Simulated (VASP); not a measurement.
Input of a VASP 6.6.1 run:

INCAR

```
PREC = Accurate
ENCUT = 600
EDIFF = 1E-6
ISMEAR = -1
SIGMA = 0.05
LREAL = F
LASPH = T
NELM = 120
ALGO = Normal
ISIF = 2
LWAVE = F
LCHARG = F
GGA = PS
NBANDS = 34
GGA_COMPAT = F
```

The input KPOINTS:

```
regular mesh
0
Gamma
  12 12 12
```

POSCAR

```
LuPb2
1.0
   -1.8159890000      1.8159890000      6.5600000000
    1.8159890000     -1.8159890000      6.5600000000
    1.8159890000      1.8159890000     -6.5600000000
Lu Pb
1 2
Direct
    0.0000000000      0.0000000000      0.0000000000
    0.3330000000      0.3330000000      0.0000000000
    0.6670000000      0.6670000000      0.0000000000
```

Potentials or basis: VASP PAW PBE potentials, release 64 (Lu, Pb_d).

Command:

```sh
$ cat potpaw_PBE.64/Lu/POTCAR potpaw_PBE.64/Pb_d/POTCAR > POTCAR
$ mpirun -np 1 vasp_std > vasp.out
```

(1) Predict the largest force.

(2) Estimate the band gap on the k mesh.

(3) Predict the pressure.

Answers

(1) 0.386 eV/Å.

(2) zero (an odd number of electrons rules out a gap without spin polarisation).

(3) -1.9 GPa.

Caveat: the cell differs from its parent crystal (equal xx and yy strain of -2 %); the PAW data sets were made with another functional, which shifts forces and pressure a little; spin-orbit coupling is left out, which moves the levels of the heavy elements.

Run time: the PBEsol single point behind this (3 atoms in its input) took 19 min of wall time on one MPI rank of Intel Xeon Platinum 8259CL (Skylake/Cascade Lake). The host was shared with other jobs.
